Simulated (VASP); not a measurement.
# Cu3Sn (Pmmn) in VASP: a series of runs

The runs below take Cu3Sn through single point, with r2SCAN.

Program: VASP 6.6.1. These are calculated values, not measurements. Logs are shortened: lines on timing, memory, paths and dates and some standing lists are left out, and cuts for length are marked.

### 1 The cell of the first run

The structure is orthorhombic, space group Pmmn (No. 59). Conventional cell: a = 4.289 Å, b = 5.479 Å, c = 4.772 Å, α = 90.00°, β = 90.00°, γ = 90.00°. Cu (site symmetry mm2) has 8 Cu at 2.58 to 2.94 Å and 4 Sn at 2.74 to 2.75 Å within 3.4 Å. Cu (site symmetry m) has 8 Cu at 2.58 to 2.94 Å and 4 Sn at 2.70 to 2.76 Å within 3.4 Å. Within 3.6 Å of Sn (site symmetry mm2) lie 12 Cu at 2.70 to 2.76 Å.

### 2 Single point, r2SCAN

Input file POSCAR:

```
Cu3Sn
1.0
    4.2885738221      0.0000000000      0.0000000000
    0.0000000000      5.4792837315      0.0000000000
    0.0000000000      0.0000000000      4.7716283052
Cu Sn
6 2
Direct
    0.5000000000      0.0000000000      0.3001404718
    0.0000000000      0.5000000000      0.6998595282
    0.0000000000      0.2474720289      0.1562334261
    0.0000000000      0.7525279711      0.1562334261
    0.5000000000      0.7474720289      0.8437665739
    0.5000000000      0.2525279711      0.8437665739
    0.0000000000      0.0000000000      0.6588673232
    0.5000000000      0.5000000000      0.3411326768
```

Input file INCAR.step1:

```
SYSTEM = Cu3Sn
  PREC = Accurate
  ENCUT = 520
  ISMEAR = 1
  SIGMA = 0.1
  LREAL = .False.
  LASPH = .True.
  NELM = 80
  NBANDS = 57
  GGA = PE
  ALGO = Normal
  EDIFF = 1E-4
  LWAVE = .True.
  LCHARG = .False.
```

Input file INCAR.step2:

```
SYSTEM = Cu3Sn
  PREC = Accurate
  ENCUT = 520
  EDIFF = 1E-6
  ISMEAR = 1
  SIGMA = 0.1
  LREAL = .False.
  LASPH = .True.
  NELM = 80
  ALGO = Normal
  ISIF = 2
  LWAVE = .False.
  LCHARG = .False.
  METAGGA = R2SCAN
  LMIXTAU = .True.
  NBANDS = 57
  ISTART = 1
```

Input file KPOINTS:

```
Automatic mesh
0
Gamma
  6 5 5
  0 0 0
```

Potentials or basis: VASP PAW PBE potentials, release 64 (Cu, Sn_d).

The run is started by

```sh
$ cat potpaw_PBE.64/Cu/POTCAR potpaw_PBE.64/Sn_d/POTCAR > POTCAR
$ cp INCAR.step1 INCAR
$ mpirun -np 1 vasp_std > vasp.out
$ cp INCAR.step2 INCAR
$ mpirun -np 1 vasp_std > vasp.out
```

OUTCAR:

```text
SYSTEM = Cu3Sn
   PREC = Accurate
   ENCUT = 520
   EDIFF = 1E-6
   ISMEAR = 1
   LREAL = .False.
   LASPH = .True.
   NELM = 80
   ISIF = 2
   METAGGA = R2SCAN
   ISTART = 1

 ion  position               nearest neighbor table
   1  0.500  0.000  0.300-   5 2.58   6 2.58   3 2.63   4 2.63   3 2.63   4 2.63   7 2.74   7 2.74
                             8 2.75   8 2.75
   2  0.000  0.500  0.700-   3 2.58   4 2.58   5 2.63   6 2.63   5 2.63   6 2.63   8 2.74   8 2.74
                             7 2.75   7 2.75
   3  0.000  0.247  0.156-   2 2.58   6 2.61   6 2.61   1 2.63   1 2.63   8 2.70   8 2.70   4 2.71
                             7 2.73   7 2.76   4 2.77
   4  0.000  0.753  0.156-   2 2.58   5 2.61   5 2.61   1 2.63   1 2.63   8 2.70   8 2.70   3 2.71
                             7 2.73   7 2.76   3 2.77
   5  0.500  0.747  0.844-   1 2.58   4 2.61   4 2.61   2 2.63   2 2.63   7 2.70   7 2.70   6 2.71
                             8 2.73   8 2.76   6 2.77
   6  0.500  0.253  0.844-   1 2.58   3 2.61   3 2.61   2 2.63   2 2.63   7 2.70   7 2.70   5 2.71
                             8 2.73   8 2.76   5 2.77
   7  0.000  0.000  0.659-   5 2.70   6 2.70   5 2.70   6 2.70   3 2.73   4 2.73   1 2.74   1 2.74
                             2 2.75   2 2.75   3 2.76   4 2.76
   8  0.500  0.500  0.341-   3 2.70   4 2.70   3 2.70   4 2.70   5 2.73   6 2.73   2 2.74   2 2.74
                             1 2.75   1 2.75   5 2.76   6 2.76

  LATTYP: Found a simple orthorhombic cell.
 ALAT       =     4.2885738221
 B/A-ratio  =     1.1126375581
 C/A-ratio  =     1.2776470591

  Lattice vectors:

 A1 = (  -4.2885738221,   0.0000000000,   0.0000000000)
 A2 = (   0.0000000000,   0.0000000000,   4.7716283052)
 A3 = (   0.0000000000,   5.4792837315,   0.0000000000)

Analysis of symmetry for initial positions (statically):
=====================================================================
 Subroutine PRICEL returns:
 Original cell was already a primitive cell.

 Routine SETGRP: Setting up the symmetry group for a
 simple orthorhombic supercell.

 Subroutine GETGRP returns: Found  8 space group operations
 (whereof  4 operations were pure point group operations)
 out of a pool of  8 trial point group operations.

The static configuration has the point symmetry C_2v.
 The point group associated with its full space group is D_2h.

Analysis of symmetry for dynamics (positions and initial velocities):
=====================================================================
 Subroutine PRICEL returns:
 Original cell was already a primitive cell.

 Routine SETGRP: Setting up the symmetry group for a
 simple orthorhombic supercell.

 Subroutine GETGRP returns: Found  8 space group operations
 (whereof  4 operations were pure point group operations)
 out of a pool of  8 trial point group operations.

The dynamic configuration has the point symmetry C_2v.
 The point group associated with its full space group is D_2h.

 Subroutine INISYM returns: Found  8 space group operations
 (whereof  4 operations are pure point group operations),
 and found     1 'primitive' translations

----------------------------------------------------------------------------------------

                                     Primitive cell

  volume of cell :     112.1252

  direct lattice vectors                    reciprocal lattice vectors
     4.288573822  0.000000000  0.000000000     0.233177751  0.000000000  0.000000000
     0.000000000  5.479283731  0.000000000     0.000000000  0.182505606  0.000000000
     0.000000000  0.000000000  4.771628305     0.000000000  0.000000000  0.209572066

  length of vectors
     4.288573822  5.479283731  4.771628305     0.233177751  0.182505606  0.209572066

  position of ions in fractional coordinates (direct lattice)
     0.500000000  0.000000000  0.300140472
     0.000000000  0.500000000  0.699859528
     0.000000000  0.247472029  0.156233426
     0.000000000  0.752527971  0.156233426
     0.500000000  0.747472029  0.843766574
     0.500000000  0.252527971  0.843766574
     0.000000000  0.000000000  0.658867323
     0.500000000  0.500000000  0.341132677

  ion indices of the primitive-cell ions
   primitive index   ion index
                 1           1
                 2           2
                 3           3
                 4           4
                 5           5
                 6           6
                 7           7
                 8           8

----------------------------------------------------------------------------------------

 KPOINTS: Automatic mesh

Automatic generation of k-mesh.
 Grid dimensions read from file:
 generate k-points for:    6    5    5

 Generating k-lattice:

  Cartesian coordinates                     Fractional coordinates (reciprocal lattice)
     0.038862959  0.000000000  0.000000000     0.166666667  0.000000000  0.000000000
     0.000000000  0.036501121  0.000000000     0.000000000  0.200000000  0.000000000
     0.000000000  0.000000000  0.041914413     0.000000000  0.000000000  0.200000000

  Length of vectors
     0.038862959  0.036501121  0.041914413

  Shift w.r.t. Gamma in fractional coordinates (k-lattice)
     0.000000000  0.000000000  0.000000000

 Subroutine IBZKPT returns following result:
 ===========================================

 Found     36 irreducible k-points:

 Following reciprocal coordinates:
            Coordinates               Weight
  0.000000  0.000000  0.000000      1.000000
  0.166667  0.000000  0.000000      2.000000
  0.333333  0.000000  0.000000      2.000000
  0.500000  0.000000  0.000000      1.000000
  0.000000  0.200000  0.000000      2.000000
  0.166667  0.200000  0.000000      4.000000
[... 16 lines left out ...]
  0.333333  0.400000  0.200000      8.000000
  0.500000  0.400000  0.200000      4.000000
 [... further k-points ...]
   k-points           NKPTS =     36   k-points in BZ     NKDIM =     36   number of bands    NBANDS=     57
   number of dos      NEDOS =    301   number of ions     NIONS =      8
   total plane-waves  NPLWV =  48384
   dimension x,y,z NGX =    32 NGY =   42 NGZ =   36
   dimension x,y,z NGXF=    64 NGYF=   84 NGZF=   72
   ions per type =               6   2
   NGX,Y,Z   is equivalent  to a cutoff of  12.40, 12.74, 12.54 a.u.
   NGXF,Y,Z  is equivalent  to a cutoff of  24.81, 25.49, 25.09 a.u.
 SYSTEM =  Cu3Sn
   PREC   = accura    normal or accurate (medium, high low for compatibility)
   ISTART =      1    job   : 0-new  1-cont  2-samecut
   ICHARG =      0    charge: 1-file 2-atom 10-const
   ISPIN  =      1    spin polarized calculation?
   LNONCOLLINEAR =      F non collinear calculations
   LSORBIT =      F    spin-orbit coupling
   LASPH  =      T    aspherical Exc in radial PAW
   ENCUT  =  520.0 eV  38.22 Ry    6.18 a.u.   7.97 10.19  8.87*2*pi/ulx,y,z
   NELM   =     80;   NELMIN=  2; NELMDL=  0     # of ELM steps
   EDIFF  = 0.1E-05   stopping-criterion for ELM
   LREAL  =      F    real-space projection
   EDIFFG = 0.1E-04   stopping-criterion for IOM
   NSW    =      0    number of steps for IOM
   IBRION =     -1    ionic relax: 0-MD 1-quasi-New 2-CG
   NFREE  =      0    steps in history (QN), initial steepest desc. (CG)
   ISIF   =      2    stress and relaxation
   ISYM   =      2    0-nonsym 1-usesym 2-fastsym
   POTIM  = 0.5000    time-step for ionic-motion
   TEBEG  =    0.0;   TEEND  =   0.0 temperature during run
   PSTRESS=    0.0 pullay stress
   NELECT =      94.0000    total number of electrons
   NUPDOWN=      -1.0000    fix difference up-down
   EMIN   =  10.00;   EMAX   =-10.00  energy-range for DOS
   EFERMI =   0.00;   METHOD = LEGACY
   ISMEAR =     1;   SIGMA  =   0.10  broadening in eV -4-tet -1-fermi 0-gaus
   EFERMI_NEDOS =   21; number of points for ismear=-14 and -15
   IALGO  =     38    algorithm
   IMIX   =      4    mixing-type and parameters
     AMIX     =   0.40;   BMIX     =  1.00
     AMIX_MAG =   1.60;   BMIX_MAG =  1.00
  volume/ion in A,a.u.               =      14.02        94.58
  Fermi-wavevector in a.u.,A,eV,Ry     =   1.543653  2.917081 32.420842  2.382865
  Thomas-Fermi vector in A             =   2.649285
   LORBIT       =      0    0 simple, 1 ext, 2 COOP (PROOUT), +10 PAW based schemes
   METAGGA = R2SCAN    functional components
   LHFCALC =     F    Hartree Fock is set to
   AEXX    =    0.0000 exact exchange contribution
   IVDW    =     0    specifies the selected vdW correction
   LEPSILON=     F    determine dielectric tensor
   LRPA    =     F    only Hartree local field effects (RPA)
 non-spin polarized calculation
 Methfessel and Paxton  Order N= 1 SIGMA  =   0.10
  energy-cutoff  :      520.00
  volume of cell :      112.13
 maximum number of plane-waves:      3036
 NGX is ok and might be reduce to    32
   NGX = 15   NGY = 21   NGZ = 17

 number of electron      94.0000029 magnetization

 Free energy of the ion-electron system (eV)
  ---------------------------------------------------
  ext. energy  EPLUGINS =         0.00000000
  ---------------------------------------------------
  free energy    TOTEN  =      -114.27956587 eV

  energy without entropy =     -114.27667892  energy(sigma->0) =     -114.27860355

 E-fermi :   9.2924     XC(G=0): -13.4348

 val. band max:        9.2816903532   @ k =   0.0000   0.0000   0.2000
 cond. band min:       9.3028533971   @ k =   0.1667   0.2000   0.4000
 fundamental gap:      0.0211630439
 Fermi energy:         9.2924036745

 k-point     1 :       0.0000    0.0000    0.0000
  band No.  band energies     occupation
      1     -13.0517      2.00000
      2     -13.0477      2.00000
      3     -13.0377      2.00000
      4     -13.0337      2.00000
      5     -13.0236      2.00000
      6     -13.0204      2.00000
[... 49 lines left out ...]
     56      14.6241      0.00000
     57      14.7763      0.00000

 k-point     2 :       0.1667    0.0000    0.0000
  band No.  band energies     occupation
      1     -13.0498      2.00000
      2     -13.0463      2.00000
      3     -13.0389      2.00000
      4     -13.0347      2.00000
      5     -13.0272      2.00000
      6     -13.0174      2.00000
[... 49 lines left out ...]
     56      15.6815      0.00000
     57      16.2374      0.00000
[... 1258 lines left out ...]
     56      15.7210      0.00000
     57      16.3332      0.00000

 k-point    24 :       0.5000    0.4000    0.2000
  band No.  band energies     occupation
      1     -13.0392      2.00000
      2     -13.0392      2.00000
      3     -13.0317      2.00000
      4     -13.0317      2.00000
      5     -13.0157      2.00000
      6     -13.0157      2.00000
[... 49 lines left out ...]
     56      15.7344      0.00000
     57      16.9574      0.00000

 [... further k-points ...]
[... 5 lines left out ...]
  --------------------------------------------------------------------------------------
  -------------------------------------------------------------------------------------
  Total        0.2763362      0.3894338      0.2027872      0.0000000      0.0000000      0.0000000
  in kB        3.9486182      5.5646900      2.8976631      0.0000000      0.0000000      0.0000000
  external PRESSURE =       4.1369905 kB  Pullay stress =       0.0000000 kB

 VOLUME and BASIS-vectors are now :
 -----------------------------------------------------------------------------
  energy-cutoff  :      520.00
  volume of cell :      112.13
      direct lattice vectors                 reciprocal lattice vectors
     4.288573822  0.000000000  0.000000000     0.233177751  0.000000000  0.000000000
     0.000000000  5.479283731  0.000000000     0.000000000  0.182505606  0.000000000
     0.000000000  0.000000000  4.771628305     0.000000000  0.000000000  0.209572066

 POSITION                                       TOTAL-FORCE (eV/Angst)
 -----------------------------------------------------------------------------------
      2.14429      0.00000      1.43216         0.000000      0.000000      0.008509
      0.00000      2.73964      3.33947         0.000000      0.000000     -0.008509
      0.00000      1.35597      0.74549         0.000000     -0.008508     -0.011415
      0.00000      4.12331      0.74549         0.000000      0.008508     -0.011415
      2.14429      4.09561      4.02614        -0.000000     -0.008508      0.011415
      2.14429      1.38367      4.02614        -0.000000      0.008508      0.011415
      0.00000      0.00000      3.14387         0.000000      0.000000      0.000561
      2.14429      2.73964      1.62776         0.000000      0.000000     -0.000561
 -----------------------------------------------------------------------------------
    total drift:                                0.000000      0.000000      0.000000

  FREE ENERGIE OF THE ION-ELECTRON SYSTEM (eV)
  ---------------------------------------------------
  free  energy   TOTEN  =      -114.2795658689 eV

  energy  without entropy=     -114.2766789209  energy(sigma->0) =     -114.27860355
```

It took 5.7 min on 1 thread of Intel Xeon 6975P-C (Granite Rapids), shared host; peak memory 0.33 GiB.

What came out:

- Free energy: -114.2796 eV
- Pressure: 0.4 GPa
- Largest force: 0.014 eV/Å
- Band gap on the k mesh: zero (band 47 reaches 10.75 eV, above the bottom of band 48 at 7.24 eV)

Forces in eV/Å, atoms in the order of the input:
```
Cu   0.000  0.000  0.009
Cu   0.000  0.000 -0.009
Cu   0.000 -0.009 -0.011
Cu   0.000  0.009 -0.011
Cu   0.000 -0.009  0.011
Cu   0.000  0.009  0.011
Sn   0.000  0.000  0.001
Sn   0.000  0.000 -0.001
```

Stress tensor (GPa, compression positive):
```
0.39 0.00 0.00
0.00 0.56 0.00
0.00 0.00 0.29
```

Caveat: the PAW data sets were made with another functional, which shifts forces and pressure a little; spin-orbit coupling is left out, which moves the levels of the heavy elements.

### 3 Single point, r2SCAN

This run uses another cell than the first one, of 14.05 Å³/atom, 1.003 times its volume.

Input file POSCAR:

```
Cu3Sn
1.0
    4.3200000000      0.0000000000      0.0000000000
    0.0000000000      5.4900000000      0.0000000000
    0.0000000000      0.0000000000      4.7400000000
Cu Sn
6 2
Direct
    0.5000000000      0.0000000000      0.3330000000
    0.0000000000      0.5000000000      0.6670000000
    0.0000000000      0.2500000000      0.1670000000
    0.0000000000      0.7500000000      0.1670000000
    0.5000000000      0.7500000000      0.8330000000
    0.5000000000      0.2500000000      0.8330000000
    0.0000000000      0.0000000000      0.6670000000
    0.5000000000      0.5000000000      0.3330000000
```

Input file INCAR.step1:

```
SYSTEM = Cu3Sn
ALGO = Normal
EDIFF = 1E-4
ENCUT = 520
GGA = PE
ISMEAR = 1
LASPH = .TRUE.
LCHARG = .FALSE.
LREAL = .FALSE.
LWAVE = .TRUE.
NBANDS = 57
NELM = 100
PREC = Accurate
SIGMA = 0.1
```

Input file INCAR.step2:

```
SYSTEM = Cu3Sn
ALGO = Normal
EDIFF = 1E-7
ENCUT = 520
ISIF = 2
ISMEAR = 1
ISTART = 1
LASPH = .TRUE.
LCHARG = .FALSE.
LMIXTAU = .TRUE.
LREAL = .FALSE.
LWAVE = .FALSE.
METAGGA = R2SCAN
NBANDS = 57
NELM = 100
PREC = Accurate
SIGMA = 0.1
```

Input file KPOINTS:

```
k-points
0
G
  6 5 5
  0 0 0
```

Potentials or basis: VASP PAW PBE potentials, release 64 (Cu, Sn_d).

The run is started by

```sh
$ cat potpaw_PBE.64/Cu/POTCAR potpaw_PBE.64/Sn_d/POTCAR > POTCAR
$ cp INCAR.step1 INCAR
$ mpirun -np 1 vasp_std > vasp.out
$ cp INCAR.step2 INCAR
$ mpirun -np 1 vasp_std > vasp.out
```

It took 6.9 min on 1 thread of Intel Xeon 6975P-C (Granite Rapids), shared host; peak memory 0.33 GiB.

Results (log left out):

```
Free energy            : -114.1821 eV
Pressure               : 0.1 GPa
Largest force          : 0.491 eV/Å
Band gap on the k mesh : zero (band 47 reaches 10.57 eV, above the bottom of band 48 at 7.19 eV)
```

Forces in eV/Å, atoms in the order of the input:
```
Cu   0.000  0.000 -0.491
Cu   0.000  0.000  0.491
Cu   0.000 -0.046 -0.311
Cu   0.000  0.046 -0.311
Cu   0.000 -0.046  0.311
Cu   0.000  0.046  0.311
Sn   0.000  0.000  0.264
Sn   0.000  0.000 -0.264
```

Stress tensor (GPa, compression positive):
```
 0.68  0.00  0.00
 0.00  0.09  0.00
 0.00  0.00 -0.36
```

Levels at points of the mesh, in eV from the Fermi level:
```tsv
k point	band 45	band 46	band 47	band 48	band 49	band 50
(0.00, 0.00, 0.00)	-1.87	-1.04	0.89	1.84	2.21	2.54
(0.50, 0.00, 0.00)	-1.59	-1.59	-1.36	-1.36	1.54	1.54
```

Caveat: the PAW data sets were made with another functional, which shifts forces and pressure a little; spin-orbit coupling is left out, which moves the levels of the heavy elements.
